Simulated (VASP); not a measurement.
# SnPt in VASP: relaxation of cell and atoms with r2SCAN

Aim: the relaxation of cell and atoms of SnPt with r2SCAN.

Everything below comes from runs of VASP 6.6.1. Logs are shortened: lines on timing, memory, paths and dates and some standing lists are left out, and cuts for length are marked.

## Step 1: The cell of the first run

The typed cell holds 4 atoms: a = 4.113 Å, b = 4.113 Å, c = 5.457 Å, α = 90.00°, β = 90.00°, γ = 120.00°.

## Step 2: Relaxation of cell and atoms, r2SCAN, target pressure 5 GPa, at which the enthalpy is minimised

Input file POSCAR:

```
SnPt
1.0
    4.1133972000      0.0000000000      0.0000000000
   -2.0566986000      3.5623041100      0.0000000000
    0.0000000000      0.0000000000      5.4571603600
Pt Sn
2 2
Direct
    0.0000000000      0.0000000000      0.0000000000
    0.0000000000      0.0000000000      0.5000000000
    0.3333000000      0.6667000000      0.2500000000
    0.6666000000      0.3333000000      0.7500000000
```

Input file INCAR.step1:

```
SYSTEM = SnPt
PREC     = Accurate       ! precision mode
ENCUT    = 550            ! plane-wave cutoff, eV
ISMEAR   = -1             ! smearing method
SIGMA    = 0.05           ! smearing width, eV
LREAL    = .False.        ! projectors in reciprocal space
LASPH    = .True.         ! aspherical terms in the spheres
NELM     = 120            ! most SCF steps
GGA      = PE             ! functional
ALGO     = Normal         ! electronic algorithm
EDIFF    = 1E-5           ! SCF threshold, eV
LWAVE    = .True.         ! write WAVECAR
LCHARG   = .False.        ! write CHGCAR
GGA_COMPAT= .False.      
IBRION   = 2              ! ionic algorithm
ISIF     = 3              ! what is computed and relaxed
EDIFFG   = -0.005         ! ionic threshold
NELMIN   = 4            
NSW      = 100            ! ionic steps
```

Input file INCAR.step2:

```
SYSTEM = SnPt
PREC     = Accurate       ! precision mode
ENCUT    = 550            ! plane-wave cutoff, eV
EDIFF    = 1E-7           ! SCF threshold, eV
ISMEAR   = -1             ! smearing method
SIGMA    = 0.05           ! smearing width, eV
LREAL    = .False.        ! projectors in reciprocal space
LASPH    = .True.         ! aspherical terms in the spheres
NELM     = 120            ! most SCF steps
ALGO     = Normal         ! electronic algorithm
ISIF     = 3              ! what is computed and relaxed
LWAVE    = .False.        ! write WAVECAR
LCHARG   = .False.        ! write CHGCAR
METAGGA  = R2SCAN         ! meta-GGA
LMIXTAU  = .True.       
IBRION   = 2              ! ionic algorithm
NSW      = 60             ! ionic steps
EDIFFG   = -0.01          ! ionic threshold
PSTRESS  = 50.0         
ISTART   = 1            
GGA_COMPAT= .False.      
NELMIN   = 4
```

Input file KPOINTS:

```
Automatic mesh
0
Gamma
  7 7 5
  0 0 0
```

Potentials or basis: VASP PAW PBE potentials, release 64 (Pt, Sn_d).

On the command line:

```sh
> cat potpaw_PBE.64/Pt/POTCAR potpaw_PBE.64/Sn_d/POTCAR > POTCAR
> cp INCAR.step1 INCAR
> mpirun -np 1 vasp_std > vasp.out
> cp INCAR.step2 INCAR
> mpirun -np 1 vasp_std > vasp.out
```

OUTCAR:

```text
SYSTEM = SnPt
   PREC = Accurate
   ENCUT = 550
   EDIFF = 1E-7
   ISMEAR = -1
   LREAL = .False.
   LASPH = .True.
   NELM = 120
   ISIF = 3
   METAGGA = R2SCAN
   IBRION = 2
   NSW = 60
   EDIFFG = -0.01
   PSTRESS = 50.0
   ISTART = 1
   NELMIN = 4

 ion  position               nearest neighbor table
   1  0.000  0.000  0.000-   2 2.73   2 2.73   3 2.74   4 2.74   3 2.74   4 2.74   4 2.74   3 2.74

   2  0.000  0.000  0.500-   1 2.73   1 2.73   3 2.74   4 2.74   3 2.74   4 2.74   4 2.74   3 2.74

   3  0.333  0.667  0.250-   1 2.74   2 2.74   1 2.74   2 2.74   1 2.74   2 2.74   4 3.62   4 3.62
                             4 3.62   4 3.62   4 3.62   4 3.62
   4  0.667  0.333  0.750-   1 2.74   2 2.74   1 2.74   2 2.74   1 2.74   2 2.74   3 3.62   3 3.62
                             3 3.62   3 3.62   3 3.62   3 3.62

  LATTYP: Found a hexagonal cell.
 ALAT       =     4.1133972000
 C/A-ratio  =     1.3266796506

  Lattice vectors:

 A1 = (   4.1133972000,   0.0000000000,   0.0000000000)
 A2 = (  -2.0566986000,   3.5623041100,   0.0000000000)
 A3 = (   0.0000000000,   0.0000000000,   5.4571603600)

Analysis of symmetry for initial positions (statically):
=====================================================================
 Subroutine PRICEL returns:
 Original cell was already a primitive cell.

 Routine SETGRP: Setting up the symmetry group for a
 hexagonal supercell.

 Subroutine GETGRP returns: Found  4 space group operations
 (whereof  2 operations were pure point group operations)
 out of a pool of 24 trial point group operations.

The static configuration has the point symmetry C_2 .
 The point group associated with its full space group is C_2v.

Analysis of symmetry for dynamics (positions and initial velocities):
=====================================================================
 Subroutine PRICEL returns:
 Original cell was already a primitive cell.

 Routine SETGRP: Setting up the symmetry group for a
 hexagonal supercell.

 Subroutine GETGRP returns: Found  4 space group operations
 (whereof  2 operations were pure point group operations)
 out of a pool of 24 trial point group operations.

The dynamic configuration has the point symmetry C_2 .
 The point group associated with its full space group is C_2v.

 Subroutine INISYM returns: Found  4 space group operations
 (whereof  2 operations are pure point group operations),
 and found     1 'primitive' translations

----------------------------------------------------------------------------------------

                                     Primitive cell

  volume of cell :      79.9647

  direct lattice vectors                    reciprocal lattice vectors
     4.113397200  0.000000000  0.000000000     0.243108057  0.140358595  0.000000000
    -2.056698600  3.562304110  0.000000000     0.000000000  0.280717190  0.000000000
     0.000000000  0.000000000  5.457160360     0.000000000  0.000000000  0.183245486

  length of vectors
     4.113397200  4.113395155  5.457160360     0.280717051  0.280717190  0.183245486

  position of ions in fractional coordinates (direct lattice)
     0.000000000  0.000000000  0.000000000
     0.000000000  0.000000000  0.500000000
     0.333300000  0.666700000  0.250000000
     0.666600000  0.333300000  0.750000000

  ion indices of the primitive-cell ions
   primitive index   ion index
                 1           1
                 2           2
                 3           3
                 4           4

----------------------------------------------------------------------------------------

 KPOINTS: Automatic mesh

Automatic generation of k-mesh.
 Grid dimensions read from file:
 generate k-points for:    7    7    5

 Generating k-lattice:

  Cartesian coordinates                     Fractional coordinates (reciprocal lattice)
     0.034729722  0.020051228  0.000000000     0.142857143  0.000000000  0.000000000
     0.000000000  0.040102456  0.000000000     0.000000000  0.142857143  0.000000000
     0.000000000  0.000000000  0.036649097     0.000000000  0.000000000  0.200000000

  Length of vectors
     0.040102436  0.040102456  0.036649097

  Shift w.r.t. Gamma in fractional coordinates (k-lattice)
     0.000000000  0.000000000  0.000000000

 Subroutine IBZKPT returns following result:
 ===========================================

 Found     48 irreducible k-points:

 Following reciprocal coordinates:
            Coordinates               Weight
  0.000000  0.000000  0.000000      1.000000
  0.142857  0.000000  0.000000      4.000000
  0.000000  0.142857  0.000000      2.000000
  0.285714  0.000000  0.000000      4.000000
  0.000000  0.285714  0.000000      2.000000
  0.428571  0.000000  0.000000      4.000000
[... 16 lines left out ...]
  0.000000  0.428571  0.200000      4.000000
  0.142857  0.142857  0.200000      8.000000
 [... further k-points ...]
   k-points           NKPTS =     48   k-points in BZ     NKDIM =     48   number of bands    NBANDS=     28
   number of dos      NEDOS =    301   number of ions     NIONS =      4
   total plane-waves  NPLWV =  43008
   dimension x,y,z NGX =    32 NGY =   32 NGZ =   42
   dimension x,y,z NGXF=    64 NGYF=   64 NGZF=   84
   ions per type =               2   2
   NGX,Y,Z   is equivalent  to a cutoff of  12.93, 12.93, 12.79 a.u.
   NGXF,Y,Z  is equivalent  to a cutoff of  25.87, 25.87, 25.59 a.u.
 SYSTEM =  SnPt
   PREC   = accura    normal or accurate (medium, high low for compatibility)
   ISTART =      1    job   : 0-new  1-cont  2-samecut
   ICHARG =      0    charge: 1-file 2-atom 10-const
   ISPIN  =      1    spin polarized calculation?
   LNONCOLLINEAR =      F non collinear calculations
   LSORBIT =      F    spin-orbit coupling
   LASPH  =      T    aspherical Exc in radial PAW
   ENCUT  =  550.0 eV  40.42 Ry    6.36 a.u.   7.87  7.87 10.44*2*pi/ulx,y,z
   NELM   =    120;   NELMIN=  4; NELMDL=  0     # of ELM steps
   EDIFF  = 0.1E-06   stopping-criterion for ELM
   LREAL  =      F    real-space projection
   EDIFFG = -.1E-01   stopping-criterion for IOM
   NSW    =     60    number of steps for IOM
   IBRION =      2    ionic relax: 0-MD 1-quasi-New 2-CG
   NFREE  =      1    steps in history (QN), initial steepest desc. (CG)
   ISIF   =      3    stress and relaxation
   ISYM   =      2    0-nonsym 1-usesym 2-fastsym
   POTIM  = 0.5000    time-step for ionic-motion
   TEBEG  =    0.0;   TEEND  =   0.0 temperature during run
   PSTRESS=   50.0 pullay stress
   NELECT =      48.0000    total number of electrons
   NUPDOWN=      -1.0000    fix difference up-down
   EMIN   =  10.00;   EMAX   =-10.00  energy-range for DOS
   EFERMI =   0.00;   METHOD = LEGACY
   ISMEAR =    -1;   SIGMA  =   0.05  broadening in eV -4-tet -1-fermi 0-gaus
   EFERMI_NEDOS =   21; number of points for ismear=-14 and -15
   IALGO  =     38    algorithm
   IMIX   =      4    mixing-type and parameters
     AMIX     =   0.40;   BMIX     =  1.00
     AMIX_MAG =   1.60;   BMIX_MAG =  1.00
  volume/ion in A,a.u.               =      19.99       134.91
  Fermi-wavevector in a.u.,A,eV,Ry     =   1.380986  2.609684 25.947957  1.907121
  Thomas-Fermi vector in A             =   2.505812
   LORBIT       =      0    0 simple, 1 ext, 2 COOP (PROOUT), +10 PAW based schemes
   METAGGA = R2SCAN    functional components
   LHFCALC =     F    Hartree Fock is set to
   AEXX    =    0.0000 exact exchange contribution
   IVDW    =     0    specifies the selected vdW correction
   LEPSILON=     F    determine dielectric tensor
   LRPA    =     F    only Hartree local field effects (RPA)
 conjugate gradient relaxation of ions
 non-spin polarized calculation
  energy-cutoff  :      550.00
  volume of cell :       79.96
 maximum number of plane-waves:      2356
   NGX = 15   NGY = 15   NGZ = 21

--------------------------------------- Ionic step        1  -------------------------------------------

 number of electron      47.9999994 magnetization

 Free energy of the ion-electron system (eV)
  ---------------------------------------------------
  ext. energy  EPLUGINS =         0.00000000
  ---------------------------------------------------
  free energy    TOTEN  =      -154.89323192 eV

  energy without entropy =     -154.87894402  energy(sigma->0) =     -154.88608797

 E-fermi :   9.7420     XC(G=0): -12.6895

 val. band max:        9.6842438014   @ k =  -0.2857   0.1429   0.0000
 cond. band min:       9.7778976157   @ k =   0.2857   0.0000   0.4000
 fundamental gap:      0.0936538143
 Fermi energy:         9.7420063814

 k-point     1 :       0.0000    0.0000    0.0000
  band No.  band energies     occupation
      1     -12.5557      2.00000
      2     -12.5557      2.00000
      3     -12.4989      2.00000
      4     -12.4989      2.00000
      5     -12.4865      2.00000
      6     -12.4807      2.00000
[... 20 lines left out ...]
     27      14.8752      0.00000
     28      15.3374      0.00000
[... 855 lines left out ...]
 POSITION                                       TOTAL-FORCE (eV/Angst)
 -----------------------------------------------------------------------------------
      4.08912      0.00000      5.43200        -0.001300      0.000000      0.000000
      4.08912      0.00000      2.71600        -0.001300      0.000000      0.000000
     -0.00018      2.36092      1.35800         0.001300     -0.000769      0.000000
      2.04439      1.18031      4.07400         0.001300      0.000769      0.000000
 -----------------------------------------------------------------------------------
    total drift:                                0.000019     -0.000000      0.000000

  FREE ENERGIE OF THE ION-ELECTRON SYSTEM (eV)
  ---------------------------------------------------
  free  energy   TOTEN  =      -154.8634840358 eV

  energy  without entropy=     -154.8508319358  energy(sigma->0) =     -154.85715799

  enthalpy is  TOTEN    =      -152.4087457440 eV   P V=        2.4547382918

--------------------------------------- Ionic step        5  -------------------------------------------

 number of electron      47.9999996 magnetization

 Free energy of the ion-electron system (eV)
  ---------------------------------------------------
  ext. energy  EPLUGINS =         0.00000000
  ---------------------------------------------------
  free energy    TOTEN  =      -154.86341251 eV

  energy without entropy =     -154.85116618  energy(sigma->0) =     -154.85728935

 E-fermi :  10.0178     XC(G=0): -12.7923

 val. band max:        9.9626692966   @ k =  -0.2857   0.1429   0.0000
 cond. band min:      10.0578826458   @ k =   0.2857   0.0000   0.4000
 fundamental gap:      0.0952133493
 Fermi energy:        10.0177965394

 k-point     1 :       0.0000    0.0000    0.0000
  band No.  band energies     occupation
      1     -12.3184      2.00000
      2     -12.3184      2.00000
      3     -12.2623      2.00000
      4     -12.2622      2.00000
      5     -12.2432      2.00000
      6     -12.2418      2.00000
[... 20 lines left out ...]
     27      15.1857      0.00000
     28      15.7316      0.00000
[... 726 lines left out ...]
 VOLUME and BASIS-vectors are now :
 -----------------------------------------------------------------------------
  energy-cutoff  :      550.00
  volume of cell :       78.64
      direct lattice vectors                 reciprocal lattice vectors
     4.082806409  0.000000000  0.000000000     0.244929566  0.141417985  0.000000000
    -2.041403205  3.535618188  0.000000000     0.000000000  0.282835970  0.000000000
     0.000000000  0.000000000  5.447709655     0.000000000  0.000000000  0.183563380

 POSITION                                       TOTAL-FORCE (eV/Angst)
 -----------------------------------------------------------------------------------
      4.08272      0.00000      0.00000        -0.000333      0.000000      0.000000
      4.08272      0.00000      2.72385        -0.000333      0.000000      0.000000
     -0.00012      2.35715      1.36193         0.000333     -0.000049     -0.000000
      2.04128      1.17847      4.08578         0.000333      0.000049      0.000000
 -----------------------------------------------------------------------------------
    total drift:                                0.000016     -0.000000     -0.000000

  FREE ENERGIE OF THE ION-ELECTRON SYSTEM (eV)
  ---------------------------------------------------
  free  energy   TOTEN  =      -154.8634125126 eV

  energy  without entropy=     -154.8511661823  energy(sigma->0) =     -154.85728935

  enthalpy is  TOTEN    =      -152.4092827510 eV   P V=        2.4541297616

 reached required accuracy - stopping structural energy minimisation
```

It took 20 min on 1 thread of Intel Xeon Platinum 8488C (Sapphire Rapids), shared host; peak memory 0.3 GiB.

Results:

| Property | Result |
| --- | --- |
| Free energy | -154.8634 eV |
| Relaxed volume | 19.66 Å³/atom |
| Relaxed cell | a = 4.083 Å, b = 4.083 Å, c = 5.448 Å, α = 90.00°, β = 90.00°, γ = 120.00° |
| Space group after relaxing (to 0.1 Å) | P6_3/mmc (No. 194) |
| Energy change on relaxing (the run minimises the enthalpy) | +7.5 meV/atom |
| Ionic steps | 5 |
| Pressure after relaxing | 5.0 GPa |
| Band gap on the k mesh | zero (bands 24 and 25 overlap by 3.72 eV) |

Step by step:
```tsv
step	energy change (eV)	largest force (eV/Å)	pressure (GPa)	volume (Å³)
1	0.0000	0.0019	2.36	79.96
2	0.1505	0.0005	11.01	76.21
3	0.0290	0.0015	5.03	78.68
4	0.0297	0.0015	5.08	78.66
5	0.0298	0.0003	5.04	78.64
```

Final structure:
```
CELL_PARAMETERS angstrom
4.08281 0.00000 0.00000
-2.04140 3.53562 0.00000
0.00000 0.00000 5.44771
ATOMIC_POSITIONS crystal
Pt 0.99998 0.00000 0.00000
Pt 0.99998 0.00000 0.50000
Sn 0.33331 0.66669 0.25000
Sn 0.66663 0.33331 0.75000
```

Levels at points of the mesh, in eV from the Fermi level:
```
           k point  band 22  band 23  band 24  band 25  band 26  band 27
(0.00, 0.00, 0.00)    -2.18     1.25     1.87     1.87     4.25     5.17
```

Caveat: the cell is relaxed towards a set pressure, so the run minimises the enthalpy, not the energy; the PAW data sets were made with another functional, which shifts forces and pressure a little; spin-orbit coupling is left out, which moves the levels of the heavy elements.

The gap in the log of VASP goes by the Fermi energy; the results here count the filled bands.